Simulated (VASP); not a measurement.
# Be5Au (F-43m) in VASP: further runs

The runs below take Be5Au through single point, with r2SCAN.

Program: VASP 6.6.1. These are calculated values, not measurements. Logs are shortened: lines on timing, memory, paths and dates and some standing lists are left out, and cuts for length are marked.

### 1 The cell of the first run

Symmetry: F-43m, No. 216, cubic system. Conventional cell: a = 5.843 Å, b = 5.843 Å, c = 5.843 Å, α = 90.00°, β = 90.00°, γ = 90.00°. Within 2.7 Å of Be (site symmetry 3m) lie 9 Be at 2.06 to 2.42 Å and 3 Au at 2.42 Å. Within 3.2 Å of Be (site symmetry -43m) lie 12 Be at 2.42 Å and 4 Au at 2.53 Å. Au (site symmetry -43m) has 16 Be at 2.42 to 2.53 Å within 3.2 Å.

### 2 Single point, r2SCAN (8.31 Å³/atom)

POSCAR

```
Be5Au
1.0
    0.0000000000      2.9215905964      2.9215905964
    2.9215905964      0.0000000000      2.9215905964
    2.9215905964      2.9215905964      0.0000000000
Be Au
5 1
Direct
    0.6245409265      0.6245409265      0.6245409265
    0.1263772206      0.6245409265      0.6245409265
    0.6245409265      0.6245409265      0.1263772206
    0.6245409265      0.1263772206      0.6245409265
    0.2500000000      0.2500000000      0.2500000000
    0.0000000000      0.0000000000      0.0000000000
```

INCAR.step1

```
PREC = Accurate
ENCUT = 520
ISMEAR = 0
SIGMA = 0.1
LREAL = F
LASPH = T
NELM = 80
NBANDS = 20
GGA = PE
ALGO = Normal
EDIFF = 1E-4
LWAVE = T
LCHARG = F
```

INCAR.step2

```
PREC = Accurate
ENCUT = 520
EDIFF = 1E-6
ISMEAR = 0
SIGMA = 0.1
LREAL = F
LASPH = T
NELM = 80
ALGO = Normal
ISIF = 2
LWAVE = F
LCHARG = F
METAGGA = R2SCAN
LMIXTAU = T
NBANDS = 20
ISTART = 1
```

KPOINTS

```
regular mesh
0
Gamma
  10 10 10
```

Potentials or basis: VASP PAW PBE potentials, release 64 (Be, Au).

Command:

```console
$ cat potpaw_PBE.64/Be/POTCAR potpaw_PBE.64/Au/POTCAR > POTCAR
$ cp INCAR.step1 INCAR
$ mpirun -np 1 vasp_std > vasp.out
$ cp INCAR.step2 INCAR
$ mpirun -np 1 vasp_std > vasp.out
```

OUTCAR:

```text
PREC = Accurate
   ENCUT = 520
   EDIFF = 1E-6
   ISMEAR = 0
   LREAL = F
   LASPH = T
   NELM = 80
   ISIF = 2
   METAGGA = R2SCAN
   ISTART = 1

 ion  position               nearest neighbor table
   1  0.625  0.625  0.625-   2 2.06   3 2.06   4 2.06   2 2.07   4 2.07   3 2.07   6 2.42   6 2.42
                             6 2.42
   2  0.126  0.625  0.625-   1 2.06   3 2.06   4 2.06   4 2.07   3 2.07   1 2.07   6 2.42   6 2.42
                             6 2.42
   3  0.625  0.625  0.126-   1 2.06   2 2.06   4 2.06   4 2.07   2 2.07   1 2.07   6 2.42   6 2.42
                             6 2.42
   4  0.625  0.126  0.625-   1 2.06   2 2.06   3 2.06   2 2.07   3 2.07   1 2.07   6 2.42   6 2.42
                             6 2.42
   5  0.250  0.250  0.250-   6 2.53   6 2.53   6 2.53   6 2.53
   6  0.000  0.000  0.000-   2 2.42   4 2.42   3 2.42   1 2.42   1 2.42   1 2.42   4 2.42   3 2.42
                             3 2.42   2 2.42   2 2.42   4 2.42   5 2.53   5 2.53   5 2.53   5 2.53

  LATTYP: Found a face centered cubic cell.
 ALAT       =     5.8431811928

  Lattice vectors:

 A1 = (   0.0000000000,   2.9215905964,   2.9215905964)
 A2 = (   2.9215905964,   0.0000000000,   2.9215905964)
 A3 = (   2.9215905964,   2.9215905964,   0.0000000000)

Analysis of symmetry for initial positions (statically):
=====================================================================
 Subroutine PRICEL returns:
 Original cell was already a primitive cell.

 Routine SETGRP: Setting up the symmetry group for a
 face centered cubic supercell.

 Subroutine GETGRP returns: Found 24 space group operations
 (whereof 24 operations were pure point group operations)
 out of a pool of 48 trial point group operations.

The static configuration has the point symmetry T_d .

Analysis of symmetry for dynamics (positions and initial velocities):
=====================================================================
 Subroutine PRICEL returns:
 Original cell was already a primitive cell.

 Routine SETGRP: Setting up the symmetry group for a
 face centered cubic supercell.

 Subroutine GETGRP returns: Found 24 space group operations
 (whereof 24 operations were pure point group operations)
 out of a pool of 48 trial point group operations.

The dynamic configuration has the point symmetry T_d .

 Subroutine INISYM returns: Found 24 space group operations
 (whereof 24 operations are pure point group operations),
 and found     1 'primitive' translations

[... 106 lines left out ...]
   IBRION =     -1    ionic relax: 0-MD 1-quasi-New 2-CG
   NFREE  =      0    steps in history (QN), initial steepest desc. (CG)
   ISIF   =      2    stress and relaxation
   ISYM   =      2    0-nonsym 1-usesym 2-fastsym
   POTIM  = 0.5000    time-step for ionic-motion
   TEBEG  =    0.0;   TEEND  =   0.0 temperature during run
   PSTRESS=    0.0 pullay stress
   NELECT =      21.0000    total number of electrons
   NUPDOWN=      -1.0000    fix difference up-down
   EMIN   =  10.00;   EMAX   =-10.00  energy-range for DOS
   EFERMI =   0.00;   METHOD = LEGACY
   ISMEAR =     0;   SIGMA  =   0.10  broadening in eV -4-tet -1-fermi 0-gaus
   EFERMI_NEDOS =   21; number of points for ismear=-14 and -15
   IALGO  =     38    algorithm
   IMIX   =      4    mixing-type and parameters
     AMIX     =   0.40;   BMIX     =  1.00
     AMIX_MAG =   1.60;   BMIX_MAG =  1.00
  volume/ion in A,a.u.               =       8.31        56.10
  Fermi-wavevector in a.u.,A,eV,Ry     =   1.227021  2.318733 20.484658  1.505580
  Thomas-Fermi vector in A             =   2.362000
   LORBIT       =      0    0 simple, 1 ext, 2 COOP (PROOUT), +10 PAW based schemes
   METAGGA = R2SCAN    functional components
   LHFCALC =     F    Hartree Fock is set to
   AEXX    =    0.0000 exact exchange contribution
   IVDW    =     0    specifies the selected vdW correction
   LEPSILON=     F    determine dielectric tensor
   LRPA    =     F    only Hartree local field effects (RPA)
 non-spin polarized calculation
 Gauss-broadening in eV      SIGMA  =   0.10
  energy-cutoff  :      520.00
  volume of cell :       49.88
 maximum number of plane-waves:      1363
   NGX = 15   NGY = 15   NGZ = 15

 number of electron      21.0000000 magnetization

 Free energy of the ion-electron system (eV)
  ---------------------------------------------------
  ext. energy  EPLUGINS =         0.00000000
  ---------------------------------------------------
  free energy    TOTEN  =       -72.38950145 eV

  energy without entropy =      -72.38322825  energy(sigma->0) =      -72.38636485

 E-fermi :  10.2613     XC(G=0): -12.6912

 val. band max:       10.0768345217   @ k =   0.4000   0.2000   0.1000
 cond. band min:      10.2882952003   @ k =   0.3000   0.1000   0.0000
 fundamental gap:      0.2114606786
 Fermi energy:        10.2612816570

 k-point     1 :       0.0000    0.0000    0.0000
  band No.  band energies     occupation
      1      -3.4572      2.00000
      2       1.4386      2.00000
      3       1.4386      2.00000
      4       1.4386      2.00000
      5       2.0470      2.00000
      6       2.0470      2.00000
[... 541 lines left out ...]
     19      19.5184      0.00000
     20      19.8599      0.00000

 [... further k-points ...]

------------------------ aborting loop because EDIFF is reached ----------------------------------------

  FORCE on cell =-STRESS in cart. coord.  units (eV):
  Direction    XX          YY          ZZ          XY          YZ          ZX
  --------------------------------------------------------------------------------------
  -------------------------------------------------------------------------------------
  Total        7.4577448      7.4577448      7.4577448      0.0000000      0.0000000      0.0000000
  in kB      239.5686757    239.5686757    239.5686757      0.0000000      0.0000000      0.0000000
  external PRESSURE =     239.5686757 kB  Pullay stress =       0.0000000 kB

 VOLUME and BASIS-vectors are now :
 -----------------------------------------------------------------------------
  energy-cutoff  :      520.00
  volume of cell :       49.88
      direct lattice vectors                 reciprocal lattice vectors
     0.000000000  2.921590596  2.921590596    -0.171139653  0.171139653  0.171139653
     2.921590596  0.000000000  2.921590596     0.171139653 -0.171139653  0.171139653
     2.921590596  2.921590596  0.000000000     0.171139653  0.171139653 -0.171139653

 POSITION                                       TOTAL-FORCE (eV/Angst)
 -----------------------------------------------------------------------------------
      3.64931      3.64931      3.64931        -0.010648     -0.010648     -0.010648
      3.64931      2.19388      2.19388        -0.010648      0.010648      0.010648
      2.19388      2.19388      3.64931         0.010648      0.010648     -0.010648
      2.19388      3.64931      2.19388         0.010648     -0.010648      0.010648
      1.46080      1.46080      1.46080         0.000000      0.000000      0.000000
      0.00000      0.00000      0.00000         0.000000      0.000000      0.000000
 -----------------------------------------------------------------------------------
    total drift:                                0.000000      0.000000      0.000000

  FREE ENERGIE OF THE ION-ELECTRON SYSTEM (eV)
  ---------------------------------------------------
  free  energy   TOTEN  =       -72.3895014545 eV

  energy  without entropy=      -72.3832282482  energy(sigma->0) =      -72.38636485
```

OSZICAR.step1:

```text
N       E                     dE             d eps       ncg     rms          rms(c)
DAV:   1     0.670232661243E+02    0.67023E+02   -0.92527E+03  1904   0.925E+02
DAV:   2    -0.255020409503E+02   -0.92525E+02   -0.87969E+02  2096   0.207E+02
DAV:   3    -0.284477730820E+02   -0.29457E+01   -0.29075E+01  2624   0.357E+01
DAV:   4    -0.284700846634E+02   -0.22312E-01   -0.22296E-01  2236   0.306E+00
DAV:   5    -0.284702837333E+02   -0.19907E-03   -0.19906E-03  2444   0.328E-01    0.190E+01
DAV:   6    -0.228571403621E+02    0.56131E+01   -0.31709E+01  1980   0.497E+01    0.152E+01
DAV:   7    -0.221801900217E+02    0.67695E+00   -0.28055E+00  2164   0.165E+01    0.374E+00
DAV:   8    -0.221153186212E+02    0.64871E-01   -0.17945E-01  2236   0.336E+00    0.106E+00
DAV:   9    -0.220992039893E+02    0.16115E-01   -0.10281E-02  2232   0.108E+00    0.375E-01
DAV:  10    -0.220977916995E+02    0.14123E-02   -0.12991E-03  2272   0.284E-01    0.580E-02
DAV:  11    -0.220977895143E+02    0.21852E-05   -0.56288E-05  1232   0.605E-02
   1 F= -.22097790E+02 E0= -.22094555E+02  d E =-.646843E-02
```

Run time: 2.5 min. Hardware: 1 thread of Intel Xeon 8259CL, shared host; peak memory 0.21 GiB.

What came out:

```
Free energy            : -72.3895 eV
Pressure               : 24.0 GPa
Largest force          : 0.018 eV/Å
Band gap on the k mesh : zero (an odd number of electrons rules out a gap without spin polarisation)
```

Forces in eV/Å, atoms in the order of the input:
```
Be  -0.011 -0.011 -0.011
Be  -0.011  0.011  0.011
Be   0.011  0.011 -0.011
Be   0.011 -0.011  0.011
Be   0.000  0.000  0.000
Au   0.000  0.000  0.000
```

Levels at points of the mesh, in eV from the Fermi level:
```tsv
k point	band 8	band 9	band 10	band 11	band 12	band 13
(0.00, 0.00, 0.00)	-1.76	-1.76	-1.76	1.99	1.99	1.99
(0.50, 0.00, 0.00)	-4.48	-3.31	-3.31	1.01	1.01	2.28
(0.50, 0.50, 0.00)	-5.85	-5.85	-3.98	-1.69	4.61	5.70
```

Caveat: the cell stands under pressure; the PAW data sets were made with another functional, which shifts forces and pressure a little; spin-orbit coupling is left out, which moves the levels of the heavy elements.

### 3 Single point, r2SCAN (8.60 Å³/atom)

This run uses another cell than the first one, of 8.60 Å³/atom.

POSCAR

```
Be5Au
1.0
    0.0000000000      2.9544202049      2.9544202049
    2.9544202049      0.0000000000      2.9544202049
    2.9544202049      2.9544202049      0.0000000000
Be Au
5 1
Direct
    0.6245980860      0.6245980860      0.6245980860
    0.1262057420      0.6245980860      0.6245980860
    0.6245980860      0.6245980860      0.1262057420
    0.6245980860      0.1262057420      0.6245980860
    0.2500000000      0.2500000000      0.2500000000
    0.0000000000      0.0000000000      0.0000000000
```

INCAR.step1

```
SYSTEM = Be5Au
  PREC = Accurate
  ENCUT = 520
  ISMEAR = 0
  SIGMA = 0.1
  LREAL = .False.
  LASPH = .True.
  NELM = 60
  NBANDS = 20
  GGA = PE
  ALGO = Normal
  EDIFF = 1E-4
  LWAVE = .True.
  LCHARG = .False.
```

INCAR.step2

```
SYSTEM = Be5Au
  PREC = Accurate
  ENCUT = 520
  EDIFF = 1E-6
  ISMEAR = 0
  SIGMA = 0.1
  LREAL = .False.
  LASPH = .True.
  NELM = 60
  ALGO = Normal
  ISIF = 2
  LWAVE = .False.
  LCHARG = .True.
  METAGGA = R2SCAN
  LMIXTAU = .True.
  LELF = .True.
  LVHAR = .True.
  NBANDS = 20
  ISTART = 1
```

KPOINTS

```
Automatic mesh
0
Gamma
  10 10 10
  0 0 0
```

Potentials or basis: VASP PAW PBE potentials, release 64 (Be, Au).

Command:

```console
$ cat potpaw_PBE.64/Be/POTCAR potpaw_PBE.64/Au/POTCAR > POTCAR
$ cp INCAR.step1 INCAR
$ mpirun -np 1 vasp_std > vasp.out
$ cp INCAR.step2 INCAR
$ mpirun -np 1 vasp_std > vasp.out
```

Run time: 2.4 min. Hardware: 1 thread of Intel Xeon 8259CL, shared host; peak memory 0.21 GiB.

Results (log left out):

* Free energy: -72.6040 eV
* Pressure: 16.6 GPa
* Largest force: 0.017 eV/Å
* Band gap on the k mesh: zero (an odd number of electrons rules out a gap without spin polarisation)

Forces on the atoms (eV/Å):
```
Be  -0.010 -0.010 -0.010
Be  -0.010  0.010  0.010
Be   0.010  0.010 -0.010
Be   0.010 -0.010  0.010
Be   0.000  0.000  0.000
Au   0.000  0.000  0.000
```

Levels at points of the mesh, in eV from the Fermi level:
```tsv
k point	band 6	band 7	band 8	band 9	band 10	band 11	band 12	band 13	band 14	band 15
(0.00, 0.00, 0.00)	-7.98	-5.02	-1.70	-1.70	-1.70	1.87	1.95	1.95	1.95	4.17
(0.50, 0.00, 0.00)	-7.42	-7.33	-4.37	-3.19	-3.19	0.95	0.95	2.15	4.67	5.97
(0.50, 0.50, 0.00)	-7.23	-7.23	-5.68	-5.68	-3.93	-1.71	4.61	5.64	5.64	6.76
```

Caveat: the cell stands under pressure; the PAW data sets were made with another functional, which shifts forces and pressure a little; spin-orbit coupling is left out, which moves the levels of the heavy elements.

### 4 Single point, r2SCAN (8.88 Å³/atom)

This run uses another cell than the first one, of 8.88 Å³/atom.

POSCAR

```
Be5Au
1.0
    0.0000000000      2.9865359841      2.9865359841
    2.9865359841      0.0000000000      2.9865359841
    2.9865359841      2.9865359841      0.0000000000
Be Au
5 1
Direct
    0.6246559654      0.6246559654      0.6246559654
    0.1260321038      0.6246559654      0.6246559654
    0.6246559654      0.6246559654      0.1260321038
    0.6246559654      0.1260321038      0.6246559654
    0.2500000000      0.2500000000      0.2500000000
    0.0000000000      0.0000000000      0.0000000000
```

INCAR.step1

```
SYSTEM = Be5Au
  PREC = Accurate
  ENCUT = 520
  ISMEAR = 0
  SIGMA = 0.1
  LREAL = .FALSE.
  LASPH = .TRUE.
  NELM = 60
  NBANDS = 20
  GGA = PE
  ALGO = Normal
  EDIFF = 1E-4
  LWAVE = .TRUE.
  LCHARG = .FALSE.
```

INCAR.step2

```
SYSTEM = Be5Au
  PREC = Accurate
  ENCUT = 520
  EDIFF = 1E-6
  ISMEAR = 0
  SIGMA = 0.1
  LREAL = .FALSE.
  LASPH = .TRUE.
  NELM = 60
  ALGO = Normal
  ISIF = 2
  LWAVE = .FALSE.
  LCHARG = .FALSE.
  METAGGA = R2SCAN
  LMIXTAU = .TRUE.
  NBANDS = 20
  ISTART = 1
```

KPOINTS

```
Automatic mesh
0
G
  10 10 10
  0 0 0
```

Command:

```console
$ cat potpaw_PBE.64/Be/POTCAR potpaw_PBE.64/Au/POTCAR > POTCAR
$ cp INCAR.step1 INCAR
$ mpirun -np 1 vasp_std > vasp.out
$ cp INCAR.step2 INCAR
$ mpirun -np 1 vasp_std > vasp.out
```

Run time: 2.8 min. Hardware: 1 thread of Intel Xeon 8259CL, shared host; peak memory 0.21 GiB.

It converged, with:

```
Free energy            : -72.7460 eV
Pressure               : 10.3 GPa
Largest force          : 0.016 eV/Å
Band gap on the k mesh : zero (an odd number of electrons rules out a gap without spin polarisation)
```

Forces on the atoms (eV/Å):
```
Be  -0.009 -0.009 -0.009
Be  -0.009  0.009  0.009
Be   0.009  0.009 -0.009
Be   0.009 -0.009  0.009
Be   0.000  0.000  0.000
Au   0.000  0.000  0.000
```

Levels at points of the mesh, in eV from the Fermi level:
| k point | band 6 | band 7 | band 8 | band 9 | band 10 | band 11 | band 12 | band 13 | band 14 | band 15 |
| --- | --- | --- | --- | --- | --- | --- | --- | --- | --- | --- |
| (0.00, 0.00, 0.00) | -7.76 | -4.88 | -1.64 | -1.64 | -1.64 | 1.75 | 1.90 | 1.90 | 1.90 | 4.06 |
| (0.50, 0.00, 0.00) | -7.23 | -7.15 | -4.26 | -3.07 | -3.07 | 0.89 | 0.89 | 2.03 | 4.59 | 5.86 |
| (0.50, 0.50, 0.00) | -7.05 | -7.05 | -5.53 | -5.53 | -3.87 | -1.73 | 4.60 | 5.58 | 5.58 | 6.60 |

Caveat: the cell stands under pressure; the PAW data sets were made with another functional, which shifts forces and pressure a little; spin-orbit coupling is left out, which moves the levels of the heavy elements.

(Part 1 of 2 ends here.)

The gap in the log of VASP goes by the Fermi energy; the results here count the filled bands.